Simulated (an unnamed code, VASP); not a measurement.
## Cross-check of CrSBr between VASP and the unnamed code

One calculation is typed for both programs; each brings its own data sets and cutoff. How far apart do they land?

Program: the unnamed code. Level of theory: plane waves, with VASP 6.6.1 beside it; zone-centre phonons at PBEsol, DFT+U and zone-centre phonons at PBE, DFT+U. Results are calculated unless marked as measured.

**1. The starting structure**

It takes space group Pmmn (No. 59, orthorhombic). Conventional cell: a = 3.534 Å, b = 4.767 Å, c = 8.239 Å, α = 90.00°, β = 90.00°, γ = 90.00°. Br has 2 Cr at 2.51 Å nearest. Nearest to Cr lie 4 S at 2.40 to 2.42 Å and 2 Br at 2.51 Å. Nearest to S lie 4 Cr at 2.40 to 2.42 Å. Farther neighbours and most contacts between anions are not listed.

As a file:

```cif
data_structure
_symmetry_space_group_name_H-M 'Pmmn:1'
_symmetry_Int_Tables_number 59
_cell_length_a 3.5338
_cell_length_b 4.7669
_cell_length_c 8.2387
_cell_angle_alpha 90.000
_cell_angle_beta 90.000
_cell_angle_gamma 90.000
_cell_volume 138.78
loop_
_atom_site_label
_atom_site_type_symbol
_atom_site_symmetry_multiplicity
_atom_site_Wyckoff_symbol
_atom_site_fract_x
_atom_site_fract_y
_atom_site_fract_z
_atom_site_occupancy
Br1 Br 2 a 0.50000 0.50000 0.34074 1
Cr1 Cr 2 b 0.00000 0.50000 0.12424 1
S1 S 2 a 0.00000 0.00000 0.07329 1
```

**2. The unnamed code: zone-centre phonons, PBEsol, DFT+U**

The unnamed code runs on its default PAW (the set named soft_2) files.

Second derivatives magnify differences that forces hide, and they need a tight electronic threshold.

File input.yaml:

```yaml
crystal:
  lattice:
    - [3.5337956412, 0.0, 0.0]
    - [0.0, 4.7669275526, 0.0]
    - [0.0, 0.0, 8.2387391018]
  atoms:
    - { symbol: Br, position: [0.5, 0.5, 0.3407368637] }
    - { symbol: Br, position: [0.0, 0.0, 0.6592631363] }
    - { symbol: Cr, position: [0.0, 0.5, 0.1242403467], spin: 3.0 }
    - { symbol: Cr, position: [0.5, 0.0, 0.8757596533], spin: 3.0 }
    - { symbol: S, position: [0.0, 0.0, 0.0732935121] }
    - { symbol: S, position: [0.5, 0.5, 0.9267064879] }
hamiltonian:
  xc: pbesol
  pseudopotentials: { kind: paw }
  hubbard: { sites: [{ species: Cr, l: d, u_eff: 3.7 }] }
magnetization:
  spin_polarized: true
kpoints:
  mp_grid: { grid: [6, 6, 4] }
scf:
  occupations: { method: gaussian, width: 0.03 }
phonons:
  method: dfpt
  qpoints: [[0, 0, 0]]
```

Launch:

```console
> dft run input.yaml --threads 4 --pin off --max-ram 9216MiB --backend cpu --events-out ev --progress --plain --runs-dir out
```

Numbers of over 12 decimals in the logs are rounded to 6 here.

What it wrote:

```text
Br: projections on atomic orbitals take those of the free atom [Ar 3d10] 4s2 4p5, of charge +0.00 (hamiltonian.pseudopotentials.projection_atoms); the dataset's partial waves leave at most 2.8e-6 of an orbital's norm unspanned inside its sphere
Cr: projections on atomic orbitals take those of the free atom [Ne] 3s2 3p6 3d5 4s1, of charge +0.00 (hamiltonian.pseudopotentials.projection_atoms); the dataset's partial waves leave at most 7.0e-7 of an orbital's norm unspanned inside its sphere
S: projections on atomic orbitals take those of the free atom [Ne] 3s2 3p4, of charge +0.00 (hamiltonian.pseudopotentials.projection_atoms); the dataset's partial waves leave at most 1.6e-7 of an orbital's norm unspanned inside its sphere
Engine: dft, aarch64-unknown-linux-gnu
Pseudopotentials: kind: paw
Pseudopotential: Br, paw, valence charge 7, recommended cutoff 420 eV (normal), Br.paw
Pseudopotential: Cr, paw, valence charge 14, recommended cutoff 420 eV (normal), Cr.paw
Pseudopotential: S, paw, valence charge 6, recommended cutoff 420 eV (normal), S.paw
Functional definition: PBEsol
  exchange = pbesol_x
  correlation = pbesol_c
Crystal: 6 atoms, lattice volume = 138.784 Å³
Basis set: ecut = 420 eV, 2675 PW (Γ), exchange–correlation on 48×64×120 points (8 copies of the dense FFT grid, shifted against one another)
Bands: 36, of which v1, the nominal top of the filled ones, is band 27 counted from 1 (26 counted from 0)
Symmetry: 8 space group operations
Space group: Pmmn (ITA 59), of the structure as read, at distance tolerance 5.2e-5 Å
Magnetic group: BNS 59.405 (UNI 503), of the structure as read, at distance tolerance 5.2e-5 Å
k-points: 48 of 144
Non-local potential: Br, projectors of the file, l = 0: 2, l = 1: 2, l = 2: 2
Non-local potential: Cr, projectors of the file, l = 0: 3, l = 1: 2, l = 2: 3, l = 3: 1
Non-local potential: S, projectors of the file, l = 0: 2, l = 1: 2, l = 2: 2
PAW form: soft (Blöchl's): semilocal exchange-correlation on the pseudo side does not see the compensation charge
PAW frozen core: Br, regenerated for the run's functional, and the local potential with it (the file was generated under x = pbe(κ = 0.804, μ = 0.219515), c = pbe(β = 0.066725))
PAW frozen core: Cr, regenerated for the run's functional, and the local potential with it (the file was generated under x = pbe(κ = 0.804, μ = 0.219515), c = pbe(β = 0.066725))
PAW frozen core: S, regenerated for the run's functional, and the local potential with it (the file was generated under x = pbe(κ = 0.804, μ = 0.219515), c = pbe(β = 0.066725))
PAW one-centre angular grid: Br, 110 points (default); XC on 64 Gauss nodes
PAW one-centre angular grid: Cr, 590 points (default); XC on 64 Gauss nodes
PAW one-centre angular grid: S, 110 points (default); XC on 64 Gauss nodes
Initial density: superposition of atomic densities (chi_scale 0.1, normalization cell, long waves kept (reshape's long-wave potential 0.87 eV rms))
Starting moments: Σ|m| = 6 μB on 2 of 6 sites
Initial wavefunctions: pseudopotential atomic-orbital guess
Functional: x = pbesol(κ = 0.804, μ = 0.123457), c = pbesol(β = 0.046)
SCF 1 converged in 24 iterations: F = -13941.148173 eV  dr2 = 5.93e-9
  greatest PAW one-centre occupation: 1.000 electrons in one spin orbital (limit 2), on the Cr atom at site 3 (counted from 0), in its partial waves of l = 0
a single point of the input's cell can leave the moments in the input for a lower state (scf.lower_state_search): this run first made a single point of its cell. This run's own SCFs start from the density of the state that the single point found, with the moments in the input. The single point stayed on the moments in the input.
k-points: 76 of 144 (irreducible under 1 space group operation, time reversal used)
Initial density: read from a saved state, or passed on in memory by an earlier SCF of this step, an earlier step, the calling program or the single point that the run made first
Starting moments: Σ|m| = 6 μB on 2 of 6 sites; this step starts from the density that it was given
iter 1 solved again at ethr=8.26e-7 eV; its pass at ethr=3.10e-3 eV (dr2=4.46e-4 eV) is discarded
SCF iter   1: F=—  HF=-13941.148174 eV  |F-HF|=—  |Δ(HF+E_count)|=         —  Δρ=1.64e-6 (↑1.64e-6 ↓1.31e-6)  dr2=1.11e-8  dr2_m=1.85e-10  M=6.000 μB ∫|m|=7.639 μB  β_m=0.30  ethr=8.26e-7  ⟨swp⟩=4.1  Hψ=42193  notcnv=0
eigensolver tolerance schedule: the retry pair's looser diagonalisation over-reported the residual by 40374.27 of it (diagonalisation noise at an unbounded share of the residual, at the tolerance the schedule requests for it); recorded, not acted on — ethr = c·dr2/N_el stays at c = 1.0e-1
preconditioner: auto → Resta (q_TF=auto, 2.331 Å⁻¹)  ε∞=5.8  [insulator: Δε(μ)=0.426 eV  Ē_g=8.893 eV  σ=0.030 eV  W_gap=1.00  n_scr=26 (ndim 8)  ℏωp=19.4 eV  f_vac=0.103  D(μ)=0.00/eV (n_scr^D=0)  ε∞_Penn≈5.8]
spin=Collinear: Resta preconditioning applied to the charge; magnetization (m = ρ↑ − ρ↓) channel mixes plain (no charge-response kernel on spin).
SCF iter   2: F=—  HF=-13941.148173 eV  |F-HF|=—  |Δ(HF+E_count)|=   8.33e-7  Δρ=8.26e-7 (↑8.26e-7 ↓3.93e-7)  dr2=1.66e-9  dr2_m=1.15e-10  M=6.000 μB ∫|m|=7.639 μB  β_m=0.26  ethr=2.05e-11  ⟨swp⟩=4.3  Hψ=15501  notcnv=0
SCF iter   3: F=—  HF=-13941.148173 eV  |F-HF|=—  |Δ(HF+E_count)|=  2.62e-10  Δρ=3.72e-7 (↑3.72e-7 ↓2.73e-7)  dr2=6.22e-10  dr2_m=2.35e-11  M=6.000 μB ∫|m|=7.639 μB  β_m=0.63  ethr=3.08e-12  ⟨swp⟩=2.0  Hψ=7183  notcnv=0
SCF iter   4: F=—  HF=-13941.148173 eV  |F-HF|=—  |Δ(HF+E_count)|=  1.60e-10  Δρ=1.04e-7 (↑1.04e-7 ↓5.19e-8)  dr2=2.20e-11  dr2_m=4.14e-12  M=6.000 μB ∫|m|=7.639 μB  β_m=0.66  ethr=1.15e-12  ⟨swp⟩=2.0  Hψ=7998  notcnv=0
SCF iter   5: F=-13941.148173 eV  HF=-13941.148173 eV  |F-HF|=0.00e0  |Δ(HF+E_count)|=  1.09e-11  Δρ=5.63e-8 (↑5.63e-8 ↓3.04e-8)  dr2=4.39e-12  dr2_m=1.39e-12  M=6.000 μB ∫|m|=7.639 μB  ethr=1.00e-12  ⟨swp⟩=7.4  Hψ=25064  notcnv=0
SCF 2 converged in 5 iterations: F = -13941.148173 eV  dr2 = 4.39e-12
NSCF: frozen V_eff on 48 k-points
WARN: eigensolver did not converge (σ=↓ k=20): 1 band(s) unlocked after 2 eigensolves, warm-restarted (20 sweeps on the last) at ethr=1.50e-12 eV (storage-precision floor; scheduled 1.00e-12 eV) (lowest unlocked band 35, counted from 0; max residual 2.03e-5 eV among the unlocked bands, 2.03e-5 eV over every band; other slots of this pass that fall short are told together in one closing line; warning suppressed until the next SCF loop or pass starts)
WARN: eigensolver did not converge in 2 slots of this pass, the one above among them; of largest residual over every band (σ=↓ k=20): 1 band(s) unlocked (lowest unlocked band 35, counted from 0; max residual 2.03e-5 eV among the unlocked bands, 2.03e-5 eV over every band); of lowest unlocked band (σ=↓ k=20): band 35
NSCF: frozen V_eff on 48 k-points
DFPT response loops at q = (0, 0, 0) (fractional): preconditioner auto → Resta (q_TF=auto, 2.331 Å⁻¹)  ε∞=11.9 (no band partly filled); β = 1.00, the filter's whole step (`scf.mixing.beta` (0.30) is not read by the response loops at its default; to damp them type it under 1.00, their step now; it binds the ground state too); Anderson in place of MSR1
SCF converged after 5 iterations
Magnetization: 6.0000 μB (30.0000 up, 24.0000 down)
Absolute magnetization: 7.6351 μB (∫|ρ↑−ρ↓|, with the PAW one-centre terms)
Spin contamination: 0.3649 ħ² per cell (⟨S²⟩ above its minimum at these occupations)
Per-site moments (μB) at R_I (Å): [(-0.075426, 1.035643), (-0.075426, 1.035643), (2.972456, 0.990898), (2.972456, 0.990898), (-0.240717, 0.990898), (-0.240717, 0.990898)]
Free energy (F): -13941.148173 eV
Harris-Foulkes:  -13941.148173 eV  (|F-HF|=0.00e0)
Internal energy: -13941.148173 eV  (E = F + TS)
E sigma→0 (E₀):  -13941.148173 eV
Fermi energy:    5.513081 eV
--- Per-component energies (eV) ---
  E_band       = -691.037814
  E_kinetic    = 1161.207845
  E_local      = -6587.761839  (includes V_loc(G=0)·N_el)
  E_nonlocal   = 365.025926
  E_hartree    = 2814.055405
  E_xc         = -989.407289
  E_vxc        = -733.330961  (∫ρ·V_xc dr)
  E_hubbard    = 3.977067  (on-site DFT+U / exact-exchange correction)
  E_vhub       = -9.322070  (the Hubbard potential's part of the band-sum identity)
  E_paw        = -7912.553971  (= ΣΔE_a)
  E_vpaw       = -514.968350  (= ΣTr[D̂ρ^β])
  E_aug_tail   = 0.000732  (compensation charges beyond the density's cutoff)
  E_ewald      = -2796.320488
  E_core_change = 0.628438  (= ΣΔE_core)
  E_smearing   = -0.000000  (= −TS)
  E_closure    = 0.000000  (closes the sum)
  Σ components = -13941.148173   (vs F -13941.148173, Δ=0.00e0)
--- Band table (eV; the first three rows and the last of 152) ---
  k-point 0 ↑: bands = [... 23 lower, 3.0342, 3.5916, 3.9118, 4.5540, 4.7210, 5.1131, 5.2998, 5.8995, ... 5 higher]
  k-point 1 ↑: bands = [... 23 lower, 3.2156, 3.6474, 3.7882, 4.3561, 4.8610, 5.0479, 5.2519, 5.7774, ... 5 higher]
  k-point 2 ↑: bands = [... 23 lower, 3.4069, 3.6775, 3.7059, 4.0906, 4.9800, 5.0433, 5.1438, 5.7263, ... 5 higher]
  k-point 75 ↓: bands = [... 23 lower, 4.0294, 8.7021, 8.7021, 9.1023, 9.1023, 9.3692, 9.3692, 9.8609, ... 5 higher]
Occupation matrices written to <dir>
--- Phonons (Γ-DFPT): 9 representative perturbations + reference (Σ response iterations 56) ---
  ASR residual: 6.740e-5 → 0.000e0 eV/Å²; symmetrization residual: 5.007e-6 eV/Å²
  ASR residual per site (eV/Å²): 4.91e-5 4.91e-5 4.62e-5 4.62e-5 6.74e-5 6.74e-5
  Γ frequencies (cm⁻¹): 0.00 0.00 0.00 54.02 78.45 85.49 110.78 170.62 188.59 188.65 208.36 239.49 302.25 313.82 314.46 335.26 344.90 346.01
  non-analytic LO–TO correction: not included (Born effective charges unavailable; polar crystals: no LO–TO splitting at Γ)
--- Phonons (arbitrary-q DFPT): 1 explicit q-point ---
  q = [0, 0, 0] (of the zone-centre solve; hermiticity 6.93e-7, symmetrization 2.95e-14): -0.00 0.00 0.00 54.02 78.45 85.49 110.78 170.62 188.59 188.65 208.36 239.49 302.25 313.82 314.46 335.26 344.90 346.01
  sum rule: each row above includes the acoustic sum rule's correction from the zone centre's row sums; it moved no ω² by more than (0.76 cm⁻¹)²
```

It took 3.6 min on 4 threads of Arm Neoverse V1, shared host; peak memory 4.3 GiB.

(Continued in part 2 of 3.)

[Lines on the potential files, build, host, timing and source positions are cut from VASP's logs without a mark.]

[Logs are printed without paths, hosts, clocks, repeated set-up lines and the standing remarks that a program may print on its own settings, such as how far it seeks lower states.]

[Hosts, paths, dates, database ids (printed as entryN), source tags and the programs' standing remarks are cut or masked in the printed files.]
